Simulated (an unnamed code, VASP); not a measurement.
# AlAs: VASP beside the unnamed code, part 2 of 2

Aim: how closely do two programs agree when they are given the same cell, functional and k mesh? The structure shown comes from an earlier run, which isn't shown and may have moved the atoms alone.

VASP 6.6.1 and the unnamed code.

So far: Starting point; the unnamed code: elastic constants, LDA.

### 3. VASP: elastic constants, LDA

Level of this step: LDA; plane waves and PAW (Al, As) (VASP).

The same cell, functional (in two slightly different forms) and mesh now go to VASP, with its own data sets.

Lines of VASP's logs that name or quote its potential files are left out.

INCAR

```
SYSTEM = AlAs
PREC = Accurate
ENCUT = 500
EDIFF = 1E-08
NELM = 120
ISMEAR = 0
SIGMA = 0.01
LREAL = .FALSE.
ALGO = Normal
GGA = CA
NBANDS = 10
LORBIT = 11
LWAVE = .FALSE.
LCHARG = .FALSE.
ISIF = 3
IBRION = 6
NFREE = 2
POTIM = 0.015
NSW = 1
LASPH = .TRUE.
GGA_COMPAT = .FALSE.
EFERMI = MIDGAP
KPAR = 2
```

POSCAR

```
AlAs
1.0
    0.0000000000      2.8133202682      2.8133202682
    2.8133202682      0.0000000000      2.8133202682
    2.8133202682      2.8133202682      0.0000000000
Al As
1 1
Direct
    0.0000000000      0.0000000000      0.0000000000
    0.2500000000      0.2500000000      0.2500000000
```

KPOINTS

```
Automatic mesh
0
Gamma
8 8 8
0 0 0
```

Potentials, in the order of the species: Al and As (LDA family, release 64).

On the command line:

```bash
$ mpirun -np 2 vasp_std
```

Output:

```text
[banner, memory and clock lines left out]
running    2 mpi-ranks, on    1 nodes
 distrk:  each k-point on    1 cores,    2 groups
 distr:  one band on    1 cores,    1 groups

 POSCAR found type information on POSCAR AlAs
 POSCAR found :  2 types and       2 ions
 LDA part: xc-table for (Slater(with rela. corr.)+CA(PZ))
 , standard interpolation
 POSCAR, INCAR and KPOINTS ok, starting setup
 FFT: planning ... GRIDC
 FFT: planning ... GRID_SOFT
 FFT: planning ... GRID
 WAVECAR not read
 entering main loop
       N       E                     dE             d eps       ncg     rms          rms(c)
DAV:   1     0.119319435035E+02    0.11932E+02   -0.29321E+03   580   0.576E+02
DAV:   2    -0.990631715105E+01   -0.21838E+02   -0.21071E+02   732   0.895E+01
DAV:   3    -0.108304636643E+02   -0.92415E+00   -0.92142E+00   776   0.185E+01
DAV:   4    -0.108362932039E+02   -0.58295E-02   -0.58291E-02   674   0.159E+00
DAV:   5    -0.108363444571E+02   -0.51253E-04   -0.51253E-04   686   0.158E-01    0.342E+00
DAV:   6    -0.105758850863E+02    0.26046E+00   -0.42568E-01   630   0.253E+00    0.193E+00
DAV:   7    -0.105173556859E+02    0.58529E-01   -0.19523E-01   698   0.181E+00    0.668E-01
DAV:   8    -0.105138174588E+02    0.35382E-02   -0.13664E-02   632   0.577E-01    0.911E-02
DAV:   9    -0.105137810093E+02    0.36450E-04   -0.73192E-04   652   0.149E-01    0.416E-02
DAV:  10    -0.105137924154E+02   -0.11406E-04   -0.35338E-05   650   0.325E-02    0.111E-02
DAV:  11    -0.105137936920E+02   -0.12766E-05   -0.25788E-06   710   0.947E-03    0.630E-03
DAV:  12    -0.105137933443E+02    0.34768E-06   -0.15581E-06   636   0.508E-03    0.130E-03
DAV:  13    -0.105137933472E+02   -0.28862E-08   -0.43151E-08   674   0.139E-03
   1 F= -.10513793E+02 E0= -.10513793E+02  d E =0.000000E+00
[... from here on, the cycles between the ionic steps are left out ...]
   2 F= -.10512125E+02 E0= -.10512125E+02  d E =0.000000E+00
   3 F= -.10508303E+02 E0= -.10508303E+02  d E =0.000000E+00
   8 F= -.10511289E+02 E0= -.10511289E+02  d E =0.000000E+00
   9 F= -.10511289E+02 E0= -.10511289E+02  d E =0.000000E+00
  10 F= -.10511289E+02 E0= -.10511289E+02  d E =0.000000E+00
  11 F= -.10511289E+02 E0= -.10511289E+02  d E =0.000000E+00
  12 F= -.10511289E+02 E0= -.10511289E+02  d E =0.000000E+00
  13 F= -.10511289E+02 E0= -.10511289E+02  d E =0.000000E+00
  14 F= -.10512721E+02 E0= -.10512721E+02  d E =0.000000E+00
  15 F= -.10512721E+02 E0= -.10512721E+02  d E =0.000000E+00
  16 F= -.10512721E+02 E0= -.10512721E+02  d E =0.000000E+00
 Finite differences progress:
  Degree of freedom:   8/  8
  Displacement:        1/  2
  Total:              15/ 16
 bond charge predicted
       N       E                     dE             d eps       ncg     rms          rms(c)
DAV:   1    -0.105122876850E+02    0.43336E-03   -0.32540E-01  1938   0.287E+00    0.151E-01
DAV:   2    -0.105128651422E+02   -0.57746E-03   -0.93165E-03  2136   0.592E-01    0.715E-02
DAV:   3    -0.105127239011E+02    0.14124E-03   -0.30295E-04  2194   0.985E-02    0.181E-02
DAV:   4    -0.105127220738E+02    0.18273E-05   -0.29527E-05  2150   0.334E-02    0.582E-03
DAV:   5    -0.105127210212E+02    0.10525E-05   -0.35142E-06  2108   0.106E-02    0.847E-04
DAV:   6    -0.105127210556E+02   -0.34358E-07   -0.35817E-07  2178   0.351E-03    0.534E-04
DAV:   7    -0.105127210546E+02    0.94099E-09   -0.49606E-09  1258   0.448E-04
  17 F= -.10512721E+02 E0= -.10512721E+02  d E =0.000000E+00
 Finite differences progress:
  Degree of freedom:   8/  8
  Displacement:        2/  2
  Total:              16/ 16
```

Parts of OUTCAR (step 3):

```text
ion  position               nearest neighbor table
   1  0.000  0.000  0.000-   2 2.44   2 2.44   2 2.44   2 2.44
   2  0.250  0.250  0.250-   1 2.44   1 2.44   1 2.44   1 2.44

  LATTYP: Found a face centered cubic cell.
 ALAT       =     5.6266405364

 Subroutine GETGRP returns: Found 24 space group operations
 (whereof 24 operations were pure point group operations)

The static configuration has the point symmetry T_d .

 Found     29 irreducible k-points:

   k-points           NKPTS =     29   k-points in BZ     NKDIM =     29   number of bands    NBANDS=     10

   dimension x,y,z NGX =    30 NGY =   30 NGZ =   30
   dimension x,y,z NGXF=    60 NGYF=   60 NGZF=   60

   ENCUT  =  500.0 eV  36.75 Ry    6.06 a.u.   7.25  7.25  7.25*2*pi/ulx,y,z

   NELECT =       8.0000    total number of electrons

 k-points in reciprocal lattice and weights: Automatic mesh
   0.00000000  0.00000000  0.00000000       0.002
   0.12500000  0.00000000  0.00000000       0.016
   0.25000000  0.00000000  0.00000000       0.016
   0.37500000  0.00000000  0.00000000       0.016
   0.50000000  0.00000000  0.00000000       0.008
   0.12500000  0.12500000  0.00000000       0.012
   0.25000000  0.12500000  0.00000000       0.047
   0.37500000  0.12500000  0.00000000       0.047
   0.50000000  0.12500000  0.00000000       0.047
[...]
-0.37500000  0.50000000  0.12500000       0.023
  -0.25000000  0.50000000  0.25000000       0.012

 average (electrostatic) potential at core
       1 -74.1959       2 -52.8403

 E-fermi :   4.6137

 k-point     1 :       0.0000    0.0000    0.0000
  band No.  band energies     occupation
      1      -8.0570      2.00000
      2       3.8976      2.00000
      3       3.9400      2.00000
      4       3.9811      2.00000
      5       5.9670      0.00000
      6       8.1972      0.00000
      7       8.2160      0.00000
      8       8.2363      0.00000
      9      12.6679      0.00000
    ...

 k-point     2 :       0.1250    0.0000    0.0000
  band No.  band energies     occupation
      1      -7.9005      2.00000
      2       2.4614      2.00000
      3       3.7606      2.00000
      4       3.8146      2.00000
      5       6.7220      0.00000
      6       8.4835      0.00000
      7       8.5150      0.00000
      8       8.6232      0.00000
      9      12.3593      0.00000
    ...

 k-point     3 :       0.2500    0.0000    0.0000
  band No.  band energies     occupation
      1      -7.4652      2.00000
      2       0.4714      2.00000
      3       3.4351      2.00000
      4       3.4885      2.00000
      5       6.5268      0.00000
      6       8.8192      0.00000
      7       8.8768      0.00000
      8      10.3696      0.00000
      9      12.2266      0.00000
    ...

  Total        0.1255836      0.1284430      0.1284430      0.0000000      0.1248824      0.0000000
  in kB        4.5181013      4.6209747      4.6209747      0.0000000      4.4928759      0.0000000
  external PRESSURE =       4.5866835 kB  Pullay stress =       0.0000000 kB

  energy-cutoff  :      500.00
  volume of cell :       44.53
      direct lattice vectors                 reciprocal lattice vectors
     0.000000000  2.813320268  2.813320268    -0.177725944  0.177725944  0.177725944
     2.813320268  0.000000000  2.813320268     0.177725944 -0.177725944  0.177725944
     2.813320268  2.813320268  0.000000000     0.177725944  0.177725944 -0.177725944

 POSITION                                       TOTAL-FORCE (eV/Angst)
 -----------------------------------------------------------------------------------
      0.00000      0.00000      0.00000        -0.142919      0.000000      0.000000
      1.39166      1.40666      1.40666         0.142919      0.000000      0.000000
 -----------------------------------------------------------------------------------
    total drift:                                0.000041      0.000000      0.000000

  FREE ENERGIE OF THE ION-ELECTRON SYSTEM (eV)
  ---------------------------------------------------
  free  energy   TOTEN  =       -10.5127210546 eV

  energy  without entropy=      -10.5127210546  energy(sigma->0) =      -10.51272105

  SYMMETRIZED ELASTIC MODULI (kBar)
 Direction    XX          YY          ZZ          XY          YZ          ZX
 --------------------------------------------------------------------------------
 XX        1139.4462    588.3720    588.3720     -0.0000      0.0000     -0.0000
 YY         588.3720   1139.4462    588.3720     -0.0000      0.0000      0.0000
 ZZ         588.3720    588.3720   1139.4462      0.0000      0.0000      0.0000
 XY          -0.0000     -0.0000      0.0000    801.2628      0.0000      0.0000
 YZ           0.0000      0.0000      0.0000      0.0000    801.2628      0.0000
 ZX          -0.0000      0.0000      0.0000      0.0000      0.0000    801.2628
 --------------------------------------------------------------------------------

 Eigenvectors and eigenvalues of the dynamical matrix
 ----------------------------------------------------

   1 f  =   10.833480 THz    68.068761 2PiTHz  361.365990 cm-1    44.803652 meV
             X         Y         Z           dx          dy          dz
      0.000000  0.000000  0.000000     0.000000    0.857420    0.000000
      1.406660  1.406660  1.406660     0.000000   -0.514617    0.000000

   2 f  =   10.833480 THz    68.068761 2PiTHz  361.365990 cm-1    44.803652 meV
             X         Y         Z           dx          dy          dz
      0.000000  0.000000  0.000000     0.857420    0.000000    0.000000
      1.406660  1.406660  1.406660    -0.514617    0.000000    0.000000

   3 f  =   10.833480 THz    68.068761 2PiTHz  361.365990 cm-1    44.803652 meV
             X         Y         Z           dx          dy          dz
      0.000000  0.000000  0.000000     0.000000    0.000000    0.857420
      1.406660  1.406660  1.406660     0.000000    0.000000   -0.514617

   4 f/i=    0.000723 THz     0.004544 2PiTHz    0.024121 cm-1     0.002991 meV
             X         Y         Z           dx          dy          dz
      0.000000  0.000000  0.000000    -0.514617    0.000000    0.000000
      1.406660  1.406660  1.406660    -0.857420    0.000000    0.000000

   5 f/i=    0.000723 THz     0.004544 2PiTHz    0.024121 cm-1     0.002991 meV
             X         Y         Z           dx          dy          dz
      0.000000  0.000000  0.000000     0.000000   -0.514617    0.000000
      1.406660  1.406660  1.406660     0.000000   -0.857420    0.000000

   6 f/i=    0.000723 THz     0.004544 2PiTHz    0.024121 cm-1     0.002991 meV
             X         Y         Z           dx          dy          dz
      0.000000  0.000000  0.000000     0.000000    0.000000   -0.514617
      1.406660  1.406660  1.406660     0.000000    0.000000   -0.857420

 ELASTIC MODULI CONTR FROM IONIC RELAXATION (kBar)
 Direction    XX          YY          ZZ          XY          YZ          ZX
 --------------------------------------------------------------------------------
 XX          -0.0000     -0.0000      0.0000      0.0000     -0.0000     -0.0000
 YY          -0.0000     -0.0000     -0.0000      0.0000      0.0000     -0.0000
 ZZ           0.0000     -0.0000     -0.0000     -0.0000      0.0000     -0.0000
 XY           0.0000      0.0000     -0.0000   -261.5525      0.0000      0.0000
 YZ          -0.0000      0.0000      0.0000      0.0000   -261.5525      0.0000
 ZX          -0.0000     -0.0000     -0.0000      0.0000      0.0000   -261.5525
 --------------------------------------------------------------------------------

 TOTAL ELASTIC MODULI (kBar)
 Direction    XX          YY          ZZ          XY          YZ          ZX
 --------------------------------------------------------------------------------
 XX        1139.4462    588.3720    588.3720     -0.0000      0.0000     -0.0000
 YY         588.3720   1139.4462    588.3720     -0.0000      0.0000     -0.0000
 ZZ         588.3720    588.3720   1139.4462     -0.0000      0.0000      0.0000
 XY          -0.0000     -0.0000     -0.0000    539.7104      0.0000      0.0000
 YZ           0.0000      0.0000      0.0000      0.0000    539.7104      0.0000
 ZX          -0.0000     -0.0000      0.0000      0.0000      0.0000    539.7104
 --------------------------------------------------------------------------------

 total charge
# of ion       s       p       d       tot
------------------------------------------
    1        0.412   0.381   0.000   0.794
    2        1.202   1.704   0.025   2.930
--------------------------------------------------
tot          1.614   2.085   0.025   3.724

[... 3 further parts left out ...]
```

CONTCAR:

```
AlAs
   1.00000000000000
     0.0000000000000000    2.8133202682000000    2.8133202682000000
     2.8133202682000000    0.0000000000000000    2.8133202682000000
     2.8133202682000000    2.8133202682000000    0.0000000000000000
  Al              As
     1     1
Direct
     0.0000000000000000    0.0000000000000000    0.0000000000000000
     0.2526658891576530    0.2473341108423469    0.2473341108423469
```

Levels, forces or a CONTCAR printed for this step are those of its last displaced cell, not of the structure at rest.

### 4. Comparison

Known differences besides the potentials themselves: the two LDA forms differ slightly; fixed occupations in the unnamed code, narrow Gaussian smearing in VASP; the data sets hold 18 valence electrons in the unnamed code (on norm-conserving files, of PseudoDojo where its log says so) and 8 in VASP; the cutoff is 925.187 eV in the unnamed code and 500 eV in VASP; VASP's log shows a relativistic correction to its local exchange, the unnamed code's none; VASP takes each elastic constant from one size of strain, the unnamed code from those that its log lists; the unnamed code's log warns that its cutoff lies below the recommended one. Total energies have different zeros and are not compared.

The two programs side by side:

```
 quantity  unnamed  VASP  difference
C11 (GPa)   116.4  113.9     +2.19 %
C22 (GPa)   116.4  113.9     +2.19 %
C33 (GPa)   116.4  113.9     +2.19 %
C12 (GPa)    57.6   58.8     -2.04 %
C13 (GPa)    57.6   58.8     -2.04 %
C23 (GPa)    57.6   58.8     -2.04 %
C44 (GPa)    56.3   54.0     +4.30 %
C55 (GPa)    56.3   54.0     +4.30 %
C66 (GPa)    56.3   54.0     +4.30 %
```

### 5. What came out

```json
{
 "difference in C44 (elastic constants, LDA)": "4.3 %"
}
```

**Reading.** The difference in C44 is 4.3 % (elastic constants, LDA), within the 5 % picked in this series as the mark of a large difference. The data sets hold unlike numbers of valence electrons (18 in the unnamed code and 8 in VASP), so part of the differences may come from the potentials. Such differences can come from data sets, numerical settings and the points named under the comparisons, not from the functional's error against experiment.

[Lines on the potential files, build, host, timing and source positions are cut from VASP's logs without a mark.]

[Logs are printed without paths, hosts, clocks, repeated set-up lines and the standing remarks that a program may print on its own settings, such as how far it seeks lower states.]

[Hosts, paths, dates, database ids (printed as entryN), source tags and the programs' standing remarks are cut or masked in the printed files.]

[VASP runs that did not converge can be left out without a line of their own.]
